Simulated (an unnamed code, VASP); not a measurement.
# Te2Mo: VASP beside the unnamed code

One calculation is typed for both programs; each brings its own data sets. How far apart do they land? The cell is taken from a series of runs on this material, whose earlier steps may have relaxed, scaled, displaced or heated it; both programs get it as it stands.

Method: plane waves, with VASP 6.6.1 beside it; LDA, in the unnamed code.

In doubt: the program warns that the response may not be converged on this k-mesh, which bears on the force constants and all frequencies.

## (1) Set-up

The structure is hexagonal, space group P6_3/mmc (No. 194). The conventional cell has a = 3.484 Å, b = 3.484 Å, c = 13.968 Å, α = 90.00°, β = 90.00°, γ = 120.00°. Nearest to Mo lie 6 Te at 2.70 Å. Nearest to Te lie 3 Mo at 2.70 Å. Farther neighbours and most contacts between anions are not listed.

## (2) the unnamed code: zone-centre phonons, LDA

The unnamed code runs on its PAW soft_1 files.

Second derivatives magnify differences that forces hide, and they need a tight electronic threshold.

Contents of input.yaml:

```yaml
crystal:
  lattice:
    - [3.4836235767, 0.0, 0.0]
    - [-1.7418117884, 3.0169065147, 0.0]
    - [0.0, 0.0, 13.9675939034]
  atoms:
    - { symbol: Mo, position: [0.3333333333, 0.6666666667, 0.25] }
    - { symbol: Mo, position: [0.6666666667, 0.3333333333, 0.75] }
    - { symbol: Te, position: [0.3333333333, 0.6666666667, 0.6215482513] }
    - { symbol: Te, position: [0.6666666667, 0.3333333333, 0.1215482513] }
    - { symbol: Te, position: [0.3333333333, 0.6666666667, 0.8784517487] }
    - { symbol: Te, position: [0.6666666667, 0.3333333333, 0.3784517487] }
kpoints:
  mp_grid: { grid: [9, 9, 2] }
hamiltonian:
  xc: lda
  pseudopotentials: { kind: paw, paw: { folder: soft_1 }, xc_functional: pbe }
scf:
  occupations: { method: fixed }
output:
  eigenvalues: true
phonons:
  method: dfpt
  dielectric: true
  rigid_motions: translations
```

Run with:

```bash
> dft run input.yaml --threads 8 --pin off --max-ram 16384MiB --backend cpu --events-out ev --progress --plain --runs-dir out
```

Numbers of over 12 decimals in the logs are rounded to 6 here.

The program printed:

```text
Engine: dft, aarch64-unknown-linux-gnu
Pseudopotentials: kind: paw
Pseudopotential: Mo, paw, valence charge 14, recommended cutoff 420 eV (normal), soft_1/Mo.paw
Pseudopotential: Te, paw, valence charge 16, recommended cutoff 420 eV (normal), soft_1/Te.paw
Functional definition: SPW92
  exchange = slater_x
  correlation = pw_c
Crystal: 6 atoms, lattice volume = 146.796 Å³
Basis set: ecut = 420 eV, 2825 PW (Γ), exchange–correlation on 48×48×192 points (8 copies of the dense FFT grid, shifted against one another)
Bands: 56, of which v1, the nominal top of the filled ones, is band 46 counted from 1 (45 counted from 0)
Symmetry: 24 space group operations
k-points: 50 of 162 (irreducible under 2 space group operations, time reversal used)
Non-local potential: Mo, projectors of the file, l = 0: 3, l = 1: 2, l = 2: 2, l = 3: 1
Non-local potential: Te, projectors of the file, l = 0: 2, l = 1: 2, l = 2: 2, l = 3: 1
PAW form: soft (Blöchl's): semilocal exchange-correlation on the pseudo side does not see the compensation charge
PAW frozen core: Mo, regenerated for the run's functional, and the local potential with it (the file was generated under x = pbe(κ = 0.804, μ = 0.219515), c = pbe(β = 0.066725))
PAW frozen core: Te, regenerated for the run's functional, and the local potential with it (the file was generated under x = pbe(κ = 0.804, μ = 0.219515), c = pbe(β = 0.066725))
PAW one-centre angular grid: Mo, 590 points (default); XC on 64 Gauss nodes
PAW one-centre angular grid: Te, 590 points (default); XC on 64 Gauss nodes
Initial density: superposition of atomic densities (chi_scale 0.1, normalization cell, long waves kept (reshape's long-wave potential 0.01 eV rms))
Initial wavefunctions: pseudopotential atomic-orbital guess
Functional: x = slater, c = lda
SCF iter   1: F=—  HF=-36998.259886 eV  |F-HF|=—  |Δ(HF+E_count)|=         —  Δρ=5.58e-2  dr2=6.43e0  ethr=3.10e-3  ⟨swp⟩=5.0  Hψ=9086  notcnv=0  defer=337
preconditioner: auto → Resta (q_TF=auto, 2.524 Å⁻¹)  ε∞=6.3  [insulator: Δε(μ)=0.806 eV  Ē_g=8.000 eV  n_scr=52 (ndim 8)  ℏωp=18.4 eV  f_vac=0.007  ε∞_Penn≈6.3]
SCF iter   2: F=—  HF=-36997.003969 eV  |F-HF|=—  |Δ(HF+E_count)|=    1.26e0  Δρ=2.10e-2  dr2=2.40e0  ethr=3.10e-3  ⟨swp⟩=3.0  Hψ=4937  notcnv=0  defer=370
SCF iter   3: F=—  HF=-36996.718233 eV  |F-HF|=—  |Δ(HF+E_count)|=   2.86e-1  Δρ=1.37e-2  dr2=3.96e-1  ethr=2.61e-3  ⟨swp⟩=2.0  Hψ=3042  notcnv=0  defer=335
SCF iter   4: F=—  HF=-36996.602682 eV  |F-HF|=—  |Δ(HF+E_count)|=   1.16e-1  Δρ=1.96e-3  dr2=8.79e-3  ethr=4.31e-4  ⟨swp⟩=2.2  Hψ=3758  notcnv=0  defer=380
SCF iter   5: F=—  HF=-36996.601591 eV  |F-HF|=—  |Δ(HF+E_count)|=   1.09e-3  Δρ=6.07e-4  dr2=9.14e-4  ethr=9.56e-6  ⟨swp⟩=2.1  Hψ=3771  notcnv=0  defer=398
SCF iter   6: F=—  HF=-36996.601497 eV  |F-HF|=—  |Δ(HF+E_count)|=   9.43e-5  Δρ=1.84e-4  dr2=9.94e-5  ethr=9.94e-7  ⟨swp⟩=2.0  Hψ=3587  notcnv=0  defer=398
SCF iter   7: F=—  HF=-36996.601492 eV  |F-HF|=—  |Δ(HF+E_count)|=   4.71e-6  Δρ=4.33e-5  dr2=3.32e-6  ethr=1.08e-7  ⟨swp⟩=2.8  Hψ=4471  notcnv=0  defer=265
SCF iter   8: F=—  HF=-36996.601493 eV  |F-HF|=—  |Δ(HF+E_count)|=   2.39e-7  Δρ=1.28e-5  dr2=2.58e-7  ethr=3.60e-9  ⟨swp⟩=3.0  Hψ=4909  notcnv=0  defer=135
SCF iter   9: F=—  HF=-36996.601493 eV  |F-HF|=—  |Δ(HF+E_count)|=   2.39e-8  Δρ=3.51e-6  dr2=1.29e-8  ethr=2.80e-10  ⟨swp⟩=2.0  Hψ=4865  notcnv=0  defer=135
SCF iter  10: F=—  HF=-36996.601493 eV  |F-HF|=—  |Δ(HF+E_count)|=  5.82e-11  Δρ=7.78e-7  dr2=1.31e-9  ethr=1.41e-11  ⟨swp⟩=2.0  Hψ=4865  notcnv=0  defer=135
SCF iter  11: F=-36996.601493 eV  HF=-36996.601493 eV  |F-HF|=1.46e-11  |Δ(HF+E_count)|=  1.02e-10  Δρ=1.48e-7  dr2=3.59e-11  ethr=1.00e-12  ⟨swp⟩=14.0  Hψ=18723  notcnv=0
SCF 1 converged in 11 iterations: F = -36996.601493 eV  dr2 = 3.59e-11
  greatest PAW one-centre occupation: 0.999 electrons in one spin orbital (limit 2), on the Te atom at site 5 (counted from 0), in its partial waves of l = 2
NSCF: frozen V_eff on 4 k-points
DFPT response loops at Γ: preconditioner auto → Resta (q_TF=auto, 2.524 Å⁻¹)  ε∞=8.7 (no band partly filled); β = 1.00, the filter's whole step (`scf.mixing.beta` (0.50) is not read by the response loops at its default; to damp them type it under 1.00, their step now; it binds the ground state too); Broyden in place of MSR1
── the response to a field inside a basis, on 14×14×4 k-points: an SCF that follows is theirs, and a resumed run solves both again ──
Bands: 47, of which v1, the nominal top of the filled ones, is band 46 counted from 1 (45 counted from 0)
k-points: 112 of 784 (irreducible under 8 space group operations)
Initial density: handed on by an earlier stage of this run
Initial wavefunctions: pseudopotential atomic-orbital guess (no wavefunctions were taken with the density)
Eigensolver: Dense (112 Hₖ)
SCF iter   1: F=—  HF=-36996.238869 eV  |F-HF|=—  |Δ(HF+E_count)|=         —  Δρ=3.71e-4  dr2=1.27e-4  ethr=1.00e-1
preconditioner: auto → Resta (q_TF=auto, 2.524 Å⁻¹)  ε∞=10.7  [insulator: Δε(μ)=0.768 eV  Ē_g=5.903 eV  n_scr=52 (ndim 8)  ℏωp=18.4 eV  f_vac=0.014  ε∞_Penn≈10.7]
SCF iter   2: F=—  HF=-36996.238857 eV  |F-HF|=—  |Δ(HF+E_count)|=   1.17e-5  Δρ=2.16e-4  dr2=5.35e-5  ethr=1.38e-7
SCF iter   3: F=—  HF=-36996.238853 eV  |F-HF|=—  |Δ(HF+E_count)|=   4.26e-6  Δρ=5.96e-5  dr2=7.33e-6  ethr=5.82e-8
SCF iter   4: F=—  HF=-36996.238852 eV  |F-HF|=—  |Δ(HF+E_count)|=   8.16e-7  Δρ=3.95e-5  dr2=7.45e-6  ethr=7.97e-9
SCF iter   5: F=—  HF=-36996.238851 eV  |F-HF|=—  |Δ(HF+E_count)|=   8.38e-7  Δρ=7.44e-6  dr2=1.20e-7  ethr=7.97e-9
SCF iter   6: F=-36996.238851 eV  HF=-36996.238851 eV  |F-HF|=3.33e-9  |Δ(HF+E_count)|=   2.50e-8  Δρ=1.64e-6  dr2=9.59e-9  ethr=1.31e-10
SCF 1 converged in 6 iterations: F = -36996.238851 eV  dr2 = 9.59e-9
  greatest PAW one-centre occupation: 0.999 electrons in one spin orbital (limit 2), on the Te atom at site 2 (counted from 0), in its partial waves of l = 2
DFPT response loops at Γ: preconditioner auto → Resta (q_TF=auto, 2.524 Å⁻¹)  ε∞=8.8 (no band partly filled); β = 1.00, the filter's whole step (`scf.mixing.beta` (0.50) is not read by the response loops at its default; to damp them type it under 1.00, their step now; it binds the ground state too); Broyden in place of MSR1
WARN: field response: ε∞ stands inside a basis, on 14×14×4 points; the force constants stand on the 9×9×2 k-mesh, whose period is 12.44 times the interband length at k = (0.1111, 0.2222, 0.0000), direct gap 1.577 eV, under 14: take them and everything formed from them as unconverged, and compare with a denser kpoints.mp_grid
SCF converged after 11 iterations
Free energy (F): -36996.601493 eV
Harris-Foulkes:  -36996.601493 eV  (|F-HF|=1.46e-11)
Internal energy: -36996.601493 eV  (E = F + TS)
E sigma→0 (E₀):  -36996.601493 eV
Fermi energy:    12.457911 eV
--- Per-component energies (eV) ---
  E_band       = -1138.409269
  E_kinetic    = 1545.440074
  E_local      = -8849.255005  (includes V_loc(G=0)·N_el)
  E_nonlocal   = 598.096555
  E_hartree    = 4173.008810
  E_xc         = -840.754374
  E_vxc        = -852.125313  (∫ρ·V_xc dr)
  E_paw        = -24279.302479  (= ΣΔE_a)
  E_vpaw       = -1926.583869  (= ΣTr[D̂ρ^β])
  E_aug_tail   = 0.000397  (compensation charges beyond the density's cutoff)
  E_ewald      = -9347.495670
  E_core_change = 3.660200  (= ΣΔE_core)
  E_smearing   = -0.000000  (= −TS)
  E_closure    = 0.000000  (closes the sum)
  Σ components = -36996.601493   (vs F -36996.601493, Δ=0.00e0)
--- Band table (eV; the first three rows and the last of 50) ---
  k-point 0: bands = [... 42 lower, 11.4748, 11.4748, 12.1027, 12.4579, 15.5005, 15.5005, 15.6284, 15.6284, ... 6 higher]
  k-point 1: bands = [... 42 lower, 11.4586, 11.4586, 12.3665, 12.3665, 15.5388, 15.5388, 15.5388, 15.5388, ... 6 higher]
  k-point 2: bands = [... 42 lower, 11.4056, 11.4170, 12.2823, 12.3730, 14.9537, 14.9714, 14.9990, 15.0869, ... 6 higher]
  k-point 49: bands = [... 42 lower, 11.0325, 11.0325, 11.8863, 11.8863, 13.5947, 13.5947, 14.1392, 14.1392, ... 6 higher]
--- Phonons (Γ-DFPT): 4 representative perturbations + reference, on 50 of 162 k-points (Σ response iterations 13) ---
  k mesh reduced under 2 symmetry operations, with k and −k counted as one. Each operation leaves every solved perturbation unchanged. A smaller set is not considered because the run solves the response to a homogeneous field
  ASR residual: 2.148e-4 → 0.000e0 eV/Å²; symmetrization residual: 3.596e-5 eV/Å²
  ASR residual per site (eV/Å²): 2.15e-4 2.15e-4 3.45e-5 3.45e-5 3.45e-5 3.45e-5
  Γ frequencies (cm⁻¹): 0.00 0.00 0.00 25.14 25.14 31.84 118.74 118.74 120.38 120.38 173.81 176.02 238.77 238.77 238.89 238.89 289.64 294.94
  ε∞ (high-frequency dielectric tensor):
       19.792404     0.000000     0.000000
        0.000000    19.792404     0.000000
        0.000000     0.000000    10.860505
  ε⁰ (static dielectric tensor: ions relaxed, cell fixed):
       21.596165     0.000000     0.000000
        0.000000    21.596165     0.000000
        0.000000     0.000000    11.207085
  ε⁰ − ε∞ (ionic part):
        1.803761    -0.000000     0.000000
       -0.000000     1.803761     0.000000
        0.000000     0.000000     0.346581
  softest optical mode at Γ: 25.14 cm⁻¹; the repairs (sum rule, projections) moved no ω² at Γ by more than (1.56 cm⁻¹)²
  Born effective charges Z* (e; rows j = field, columns β = displacement):
    site 0:
        -3.27059   -0.00000    0.00000
        -0.00000   -3.27059    0.00000
         0.00000    0.00000   -1.73905
    site 1:
        -3.27059   -0.00000    0.00000
        -0.00000   -3.27059    0.00000
         0.00000    0.00000   -1.73905
    site 2:
         1.63529    0.00000   -0.00000
         0.00000    1.63529    0.00000
        -0.00000    0.00000    0.86953
    site 3:
         1.63529    0.00000    0.00000
         0.00000    1.63529   -0.00000
         0.00000   -0.00000    0.86953
    site 4:
         1.63529    0.00000    0.00000
         0.00000    1.63529   -0.00000
         0.00000   -0.00000    0.86953
    site 5:
[...]
Z* charge neutrality: 8.525e-3 e pre-enforcement
  solved inside a basis spanned on kpoints, on 14×14×4 k-points, its susceptibility summed on 16×16×4: ε∞ is read to err by 9.3e-2, Z* by 2.8e-2 e (field_mesh: kpoints solves on kpoints); Z* is corrected for what the basis lacks
  optical modes at Γ without the LO–TO term, one row a degenerate level:
      ω (cm⁻¹)  modes    IR ((D/Å)²/amu)
[...]
optical modes at Γ + LO–TO along q̂ = [1.0000, 0.0000, 0.0000]:
      ω (cm⁻¹)  modes    IR ((D/Å)²/amu)
[...]
optical modes at Γ + LO–TO along q̂ = [0.0000, 1.0000, 0.0000]:
      ω (cm⁻¹)  modes    IR ((D/Å)²/amu)
[...]
optical modes at Γ + LO–TO along q̂ = [0.0000, 0.0000, 1.0000]:
      ω (cm⁻¹)  modes    IR ((D/Å)²/amu)
[...]
118.74      2             0.0000
        120.38      2             0.0000
        173.81      1             0.0000
        176.02      1             0.0000
        238.77      2            14.1560
        238.89      2             0.0000
        294.23      1             2.0012
        294.94      1             0.0000
```

The job ended after 2.7 min (8 threads of Arm Neoverse N1, shared host; peak memory 2.2 GiB).

[end of part 1 of 3]

[Lines on the potential files, build, host, timing and source positions are cut from VASP's logs without a mark.]

[Logs are printed without paths, hosts, clocks, repeated set-up lines and the standing remarks that a program may print on its own settings, such as how far it seeks lower states.]

[Hosts, paths, dates, database ids (printed as entryN), source tags and the programs' standing remarks are cut or masked in the printed files.]

[VASP runs that did not converge can be left out without a line of their own.]
